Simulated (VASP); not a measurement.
# SrCo2As2: how cutoff and mesh change the relaxed cell, part 2 of 2

How far does the relaxed cell of SrCo2As2 depend on cutoff and k mesh? The starting structure is a computed structure from the Materials Project. The first relaxation on each setting starts from this cell expanded by 3 % in volume.

VASP 6.6.1.

Results so far: reference 17.48 Å³ an atom; a cutoff of 270 eV 17.31 Å³ an atom.

## Step 4: Relaxation with a 5×5×5 mesh

Level of this step: PBEsol, spin-polarised from a ferromagnetic start; plane waves and PAW (Sr_sv, As, Co) (VASP).

Against step 2 the input has a 5×5×5 mesh. This run starts from the cell of an earlier relaxation, which isn't shown; the restart sets up the plane waves anew.

Contents of INCAR:

```
SYSTEM = SrCo2As2
PREC = Accurate
ENCUT = 450
EDIFF = 1E-06
NELM = 100
ISMEAR = 1
SIGMA = 0.15
LREAL = .FALSE.
ALGO = Normal
GGA = PS
NBANDS = 30
ISPIN = 2
MAGMOM = 0 0 0 2 2
LASPH = .TRUE.
LMAXMIX = 4
LORBIT = 11
LWAVE = .FALSE.
LCHARG = .FALSE.
KPAR = 8
IBRION = 2
NSW = 50
ISIF = 3
EDIFFG = -0.006
```

Contents of POSCAR:

```
SrCo2As2
1.0
   -3.9239852469      0.0000000000      0.0000000000
    0.0000000000      3.9239852469      0.0000000000
    1.9619926234     -1.9619926234     -5.6865376065
Sr As Co
1 2 2
Direct
    0.0000000000      0.0000000000      0.0000000000
    0.3552698979      0.3552698979      0.7105397958
    0.6447301021      0.6447301021      0.2894602042
    0.2500000000      0.7500000000      0.5000000000
    0.7500000000      0.2500000000      0.5000000000
```

Contents of KPOINTS:

```
Automatic mesh
0
Gamma
5 5 5
0 0 0
```

The projector-augmented-wave data sets are Sr_sv, As and Co (PBE family, release 64).

Run with:

```bash
> mpirun -np 8 vasp_std
```

Log:

```text
[... set-up lines as in an earlier step ...]
 entering main loop
       N       E                     dE             d eps       ncg     rms          rms(c)
DAV:   1     0.253679998017E+03    0.25368E+03   -0.15079E+04  2160   0.118E+03
DAV:   2    -0.135106562961E+02   -0.26719E+03   -0.25323E+03  2244   0.288E+02
DAV:   3    -0.327521626906E+02   -0.19242E+02   -0.18685E+02  2614   0.873E+01
DAV:   4    -0.334731687887E+02   -0.72101E+00   -0.71534E+00  3514   0.150E+01
[...]
DAV:  14    -0.307555458124E+02    0.49489E-04   -0.16931E-04  3364   0.102E-01    0.440E-02
DAV:  15    -0.307555520364E+02   -0.62240E-05   -0.31270E-05  2698   0.367E-02    0.247E-02
DAV:  16    -0.307555512246E+02    0.81177E-06   -0.24359E-06  2260   0.116E-02
   1 F= -.30755551E+02 E0= -.30754104E+02  d E =-.307556E+02  mag=     0.8960
[...]
reached required accuracy - stopping structural energy minimisation
```

It took 10 s on 8 MPI ranks of Intel Xeon 6975P-C (Granite Rapids), shared host; peak memory 2.2 GiB.

OUTCAR, selected parts (step 4):

```text
  Total        0.0028821      0.0028821      0.0052503      0.0000000     -0.0000000      0.0000000
  in kB        0.0527381      0.0527381      0.0960710      0.0000000     -0.0000000      0.0000000
  external PRESSURE =       0.0671824 kB  Pullay stress =       0.0000000 kB

 POSITION                                       TOTAL-FORCE (eV/Angst)
 -----------------------------------------------------------------------------------
      0.00000      0.00000      0.00000        -0.000000      0.000000      0.000000
     -0.00000      0.00000     -4.04051         0.000000     -0.000000      0.002249
     -1.96199      1.96199     -1.64603        -0.000000      0.000000     -0.002249
     -0.00000      1.96199     -2.84327        -0.000000      0.000000      0.000000
     -1.96199      0.00000     -2.84327         0.000000     -0.000000      0.000000
 -----------------------------------------------------------------------------------
    total drift:                               -0.000000      0.000000     -0.000000

  FREE ENERGIE OF THE ION-ELECTRON SYSTEM (eV)
  ---------------------------------------------------
  free  energy   TOTEN  =       -30.7555512246 eV

  energy  without entropy=      -30.7512110439  energy(sigma->0) =      -30.75410450

 magnetization (x)
# of ion       s       p       d       tot
------------------------------------------
    1       -0.000   0.001   0.002   0.002
    2        0.001   0.002  -0.003   0.001
    3        0.001   0.002  -0.003   0.001
    4        0.007  -0.001   0.446   0.452
    5        0.007  -0.001   0.446   0.452
--------------------------------------------------
tot          0.016   0.004   0.888   0.908

[... 1 part as in an earlier step ...]

[... 3 further parts left out ...]
[key lines of the parts left out:]
E-fermi :   6.5670
```

The log as kept lacks single lines of electronic cycles.

With a 5×5×5 mesh the cell ends at 17.512 Å³ an atom, +0.20 % from the reference, a by +0.3 % and c by -0.5 %.

## Step 5: Relaxation with a cutoff of 600 eV

Against step 2 the input has ENCUT = 600. This run starts from the cell of an earlier relaxation, which isn't shown; the restart sets up the plane waves anew.

Edit INCAR of step 4 so:

```diff
@@ -2,3 +2,3 @@
 PREC = Accurate
-ENCUT = 450
+ENCUT = 600
 EDIFF = 1E-06
```

Contents of POSCAR:

```
SrCo2As2
1.0
   -3.9102181436      0.0000000000      0.0000000000
    0.0000000000      3.9102181436      0.0000000000
    1.9551090718     -1.9551090718     -5.7131654962
Sr As Co
1 2 2
Direct
    0.0000000000      0.0000000000      0.0000000000
    0.3557592835      0.3557592835      0.7115185670
    0.6442407165      0.6442407165      0.2884814330
    0.2500000000      0.7500000000      0.5000000000
    0.7500000000      0.2500000000      0.5000000000
```

Contents of KPOINTS:

```
Automatic mesh
0
Gamma
8 8 8
0 0 0
```

Run with:

```bash
> mpirun -np 8 vasp_std
```

Log:

```text
[... set-up lines as in an earlier step ...]
 entering main loop
       N       E                     dE             d eps       ncg     rms          rms(c)
DAV:   1     0.292113821667E+03    0.29211E+03   -0.18310E+04  7080   0.148E+03
DAV:   2    -0.873210941673E+01   -0.30085E+03   -0.28511E+03  7208   0.326E+02
DAV:   3    -0.325298258647E+02   -0.23798E+02   -0.22993E+02  8592   0.102E+02
DAV:   4    -0.334858238526E+02   -0.95600E+00   -0.94690E+00 11448   0.173E+01
[...]
DAV:  14    -0.307728765744E+02    0.33314E-05   -0.91818E-05 10784   0.838E-02    0.485E-02
DAV:  15    -0.307728822043E+02   -0.56299E-05   -0.33428E-05 10128   0.410E-02    0.201E-02
DAV:  16    -0.307728827178E+02   -0.51354E-06   -0.68996E-06  9820   0.168E-02
   1 F= -.30772883E+02 E0= -.30773711E+02  d E =-.307729E+02  mag=     0.9938
[...]
2 F= -.30772897E+02 E0= -.30773729E+02  d E =-.144102E-04  mag=     0.9963
[...]
3 F= -.30772910E+02 E0= -.30773740E+02  d E =-.272071E-04  mag=     0.9955
[...]
4 F= -.30772901E+02 E0= -.30773730E+02  d E =-.183937E-04  mag=     0.9948
[...]
5 F= -.30772894E+02 E0= -.30773723E+02  d E =-.112290E-04  mag=     0.9945
[...]
reached required accuracy - stopping structural energy minimisation
```

The job ended after 75 s (8 MPI ranks; peak memory 4 GiB).

OUTCAR, selected parts (step 5):

```text
  Total       -0.0039837     -0.0039837     -0.0211496      0.0000000      0.0000000      0.0000000
  in kB       -0.0730521     -0.0730521     -0.3878320      0.0000000      0.0000000      0.0000000
  external PRESSURE =      -0.1779787 kB  Pullay stress =       0.0000000 kB

 POSITION                                       TOTAL-FORCE (eV/Angst)
 -----------------------------------------------------------------------------------
      1.95526     -1.95526     -5.71349         0.000000     -0.000000      0.000000
      0.00000      0.00000     -4.06528        -0.000000      0.000000     -0.002380
     -1.95526      1.95526     -1.64821         0.000000     -0.000000      0.002380
      0.00000      1.95526     -2.85675         0.000000     -0.000000      0.000000
     -1.95526      0.00000     -2.85675        -0.000000      0.000000     -0.000000
 -----------------------------------------------------------------------------------
    total drift:                                0.000000      0.000000      0.000000

  FREE ENERGIE OF THE ION-ELECTRON SYSTEM (eV)
  ---------------------------------------------------
  free  energy   TOTEN  =       -30.7728939469 eV

  energy  without entropy=      -30.7753797918  energy(sigma->0) =      -30.77372256

 magnetization (x)
# of ion       s       p       d       tot
------------------------------------------
    1        0.001   0.002   0.009   0.012
    2        0.001   0.002  -0.001   0.002
    3        0.001   0.002  -0.001   0.002
    4        0.008  -0.000   0.468   0.476
    5        0.008  -0.000   0.468   0.476
--------------------------------------------------
tot          0.020   0.004   0.942   0.967

[... 2 parts as in an earlier step ...]

[... 2 further parts left out ...]
[key lines of the parts left out:]
E-fermi :   6.5545
```

With a cutoff of 600 eV the cell ends at 17.474 Å³ an atom, -0.01 % from the reference.

## Step 6: Relaxation with a 12×12×12 mesh

Against step 2 the input has a 12×12×12 mesh. This run starts from the cell of an earlier relaxation, which isn't shown; the restart sets up the plane waves anew.

Edit INCAR of step 5 so:

```diff
@@ -2,3 +2,3 @@
 PREC = Accurate
-ENCUT = 600
+ENCUT = 450
 EDIFF = 1E-06
```

Contents of POSCAR:

```
SrCo2As2
1.0
   -3.9115447096      0.0000000000      0.0000000000
    0.0000000000      3.9115447096      0.0000000000
    1.9557723548     -1.9557723548     -5.7128400662
Sr As Co
1 2 2
Direct
    0.0000000000      0.0000000000      0.0000000000
    0.3557606645      0.3557606645      0.7115213291
    0.6442393355      0.6442393355      0.2884786709
    0.2500000000      0.7500000000      0.5000000000
    0.7500000000      0.2500000000      0.5000000000
```

Contents of KPOINTS:

```
Automatic mesh
0
Gamma
12 12 12
0 0 0
```

Run with:

```bash
> mpirun -np 8 vasp_std
```

Log:

```text
[... set-up lines as in an earlier step ...]
 entering main loop
       N       E                     dE             d eps       ncg     rms          rms(c)
DAV:   1     0.253048730638E+03    0.25305E+03   -0.15226E+04 19560   0.118E+03
DAV:   2    -0.137444963755E+02   -0.26679E+03   -0.25317E+03 20066   0.288E+02
DAV:   3    -0.327599307239E+02   -0.19015E+02   -0.18429E+02 23866   0.868E+01
DAV:   4    -0.334995849407E+02   -0.73965E+00   -0.73386E+00 31864   0.150E+01
[...]
DAV:  14    -0.307736593082E+02    0.18919E-04   -0.83342E-05 28640   0.728E-02    0.488E-02
DAV:  15    -0.307736630729E+02   -0.37647E-05   -0.23068E-05 27538   0.335E-02    0.222E-02
DAV:  16    -0.307736638277E+02   -0.75481E-06   -0.50577E-06 24478   0.167E-02
   1 F= -.30773664E+02 E0= -.30774864E+02  d E =-.307737E+02  mag=     0.9520
[...]
reached required accuracy - stopping structural energy minimisation
```

Elapsed: 45 s, on 8 MPI ranks; peak memory 5.2 GiB; 5.9 min of CPU time.

OUTCAR, selected parts (step 6):

```text
  Total       -0.0239466     -0.0239466      0.0229615     -0.0000000      0.0000000      0.0000000
  in kB       -0.4389410     -0.4389410      0.4208829     -0.0000000      0.0000000      0.0000000
  external PRESSURE =      -0.1523330 kB  Pullay stress =       0.0000000 kB

 POSITION                                       TOTAL-FORCE (eV/Angst)
 -----------------------------------------------------------------------------------
      0.00000      0.00000      0.00000        -0.000000     -0.000000      0.000000
      0.00000     -0.00000     -4.06481         0.000000     -0.000000      0.001420
     -1.95577      1.95577     -1.64803        -0.000000      0.000000     -0.001420
      0.00000      1.95577     -2.85642         0.000000      0.000000      0.000000
     -1.95577      0.00000     -2.85642         0.000000      0.000000      0.000000
 -----------------------------------------------------------------------------------
    total drift:                               -0.000000      0.000000     -0.000000

  FREE ENERGIE OF THE ION-ELECTRON SYSTEM (eV)
  ---------------------------------------------------
  free  energy   TOTEN  =       -30.7736638277 eV

  energy  without entropy=      -30.7772632747  energy(sigma->0) =      -30.77486364

 magnetization (x)
# of ion       s       p       d       tot
------------------------------------------
    1        0.001   0.001   0.007   0.009
    2        0.001  -0.000  -0.002  -0.001
    3        0.001  -0.000  -0.002  -0.001
    4        0.008  -0.001   0.458   0.465
    5        0.008  -0.001   0.458   0.465
--------------------------------------------------
tot          0.018  -0.001   0.919   0.936

[... 1 part as in an earlier step ...]

[... 3 further parts left out ...]
[key lines of the parts left out:]
E-fermi :   6.5575
```

With a 12×12×12 mesh the cell ends at 17.481 Å³ an atom, +0.03 % from the reference.

## Step 7: Comparison

```tsv
run	volume (Å³/atom)	change (%)	pressure left (GPa)	core minutes
reference	17.476	-	0.04	42.1
a cutoff of 270 eV	17.314	-0.93	0.05	13.1
a 5×5×5 mesh	17.512	0.2	0.01	7.63
a cutoff of 600 eV	17.474	-0.01	-0.02	54.8
a 12×12×12 mesh	17.481	0.03	-0.02	116.0
```

Core minutes are wall time times ranks, summed over the relaxations behind a row (those for a bulk modulus apart), on shared hosts.

## Step 8: Results

```json
{
 "volume of the reference": "17.48 Å³/atom",
 "volume against the reference, a cutoff of 270 eV": "-0.93 %",
 "volume against the reference, a 5×5×5 mesh": "+0.20 %",
 "volume against the reference, a cutoff of 600 eV": "-0.01 %",
 "volume against the reference, a 12×12×12 mesh": "+0.03 %"
}
```

The volume moves most with a cutoff of 270 eV: -0.93 %, a by -0.1 % and c by -0.7 % against the reference (450 eV, 8×8×8 mesh). On finer settings it changes by -0.01 % with a cutoff of 600 eV and +0.03 % with a 12×12×12 mesh. The relaxations stop with up to 0.05 GPa left, which at a bulk modulus of 50 GPa, to name a scale, is 0.09 % of the volume, and more along a soft axis. That understates it: a restart alone still moved the volume by up to 0.6 %. A cell that shrinks at the lower cutoff is the usual mark of Pulay stress, the error that a plane-wave basis makes when it is kept while the volume changes. Further runs on this material are not shown.

[Lines on the potential files, build, host, timing and source positions are cut from VASP's logs without a mark.]

[Logs are printed without paths, hosts, clocks, repeated set-up lines and the standing remarks that a program may print on its own settings, such as how far it seeks lower states.]

[Hosts, paths, dates, database ids (printed as entryN), source tags and the programs' standing remarks are cut or masked in the printed files.]
